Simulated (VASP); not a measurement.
Here is a VASP 6.6.1 calculation.

INCAR

```
ALGO     = Normal         # electronic algorithm
EDIFF    = 1E-6           # SCF threshold, eV
EDIFFG   = -0.01          # ionic threshold
ENCUT    = 300            # plane-wave cutoff, eV
GGA      = PE             # functional
IBRION   = 2              # ionic algorithm
ISIF     = 3              # what is computed and relaxed
ISMEAR   = 0              # smearing method
LASPH    = T              # aspherical terms in the spheres
LCHARG   = F              # write CHGCAR
LREAL    = F              # projectors in reciprocal space
LWAVE    = F              # write WAVECAR
NELM     = 80             # most SCF steps
NSW      = 90             # ionic steps
PREC     = Accurate       # precision mode
SIGMA    = 0.03           # smearing width, eV
```

The input KPOINTS:

```
k-points
0
Gamma
  3 3 2
```

POSCAR

```
Nb3Cl8
1.0
    6.8012990154      0.0000000000      0.0000000000
   -3.4006495077      5.8900977261      0.0000000000
    0.0000000000      0.0000000000     12.7679296384
Nb Cl
6 16
Direct
    0.5288938100      0.0577876200      0.2457612000
    0.9422123800      0.4711061900      0.2457612000
    0.5288938100      0.4711061900      0.2457612000
    0.4711061900      0.9422123800      0.7542388000
    0.4711061900      0.5288938100      0.7542388000
    0.0577876200      0.5288938100      0.7542388000
    0.6666666700      0.3333333300      0.1007815700
    0.3333333300      0.6666666700      0.8992184300
    0.3333333300      0.6666666700      0.3515365400
    0.6666666700      0.3333333300      0.6484634600
    0.6699099300      0.8349549700      0.1396830600
    0.1650450300      0.8349549700      0.1396830600
    0.1650450300      0.3300900700      0.1396830600
    0.8349549700      0.1650450300      0.8603169400
    0.3300900700      0.1650450300      0.8603169400
    0.8349549700      0.6699099300      0.8603169400
    0.3368960600      0.1684480300      0.3752418400
    0.8315519700      0.1684480300      0.3752418400
    0.8315519700      0.6631039400      0.3752418400
    0.1684480300      0.8315519700      0.6247581600
    0.6631039400      0.8315519700      0.6247581600
    0.1684480300      0.3368960600      0.6247581600
```

Potentials or basis: VASP PAW PBE potentials, release 64 (Nb_pv, Cl).

Launch:

```bash
$ cat potpaw_PBE.64/Nb_pv/POTCAR potpaw_PBE.64/Cl/POTCAR > POTCAR
$ mpirun -np 4 vasp_std > vasp.out
```

**Question.** Estimate the relaxed volume.

**Answer.** 23.55 Å³/atom.

**Question.** What does it give for the space group after relaxing (to 0.05 Å)?

**Answer.** P-3m1 (No. 164).

**Question.** Estimate the relaxed cell.

**Answer.** a = 6.811 Å, b = 6.811 Å, c = 12.896 Å, α = 90.00°, β = 90.00°, γ = 120.00°.

The path:
```tsv
step	energy change (eV)	largest force (eV/Å)	pressure (GPa)	volume (Å³)
1	0.0000	0.2226	0.16	511.49
2	-0.0066	0.1232	-0.16	513.26
3	-0.0073	0.1195	-0.09	512.84
4	-0.0095	0.0289	0.15	512.30
5	-0.0095	0.0295	0.16	512.26
6	-0.0116	0.0156	0.08	513.63
7	-0.0125	0.0399	-0.01	515.20
8	-0.0135	0.0290	0.00	515.67
9	-0.0136	0.0507	0.01	516.09
10	-0.0141	0.0459	0.02	516.46
11	-0.0143	0.0371	0.05	517.18
12	-0.0143	0.0392	0.04	516.98
13	-0.0148	0.0198	0.01	517.44
14	-0.0150	0.0202	-0.03	517.89
15	-0.0150	0.0234	-0.04	518.05
16	-0.0152	0.0126	0.02	517.96
17	-0.0152	0.0119	0.02	517.96
18	-0.0153	0.0080	-0.01	518.09
```

Caveat: the cutoff is under 1.25 times the usual one of these potentials, so pressure, stress and relaxed cells hold a basis-set (Pulay) error; this functional lacks dispersion, which binds the layers, so the pressure and a relaxed spacing across them are unreliable.

Timing: the PBE cell relaxation behind this (22 atoms in its input) took 4.7 min of wall time on 4 MPI ranks of Intel Xeon 6975P-C (Granite Rapids). The host was shared, so the time is rough.
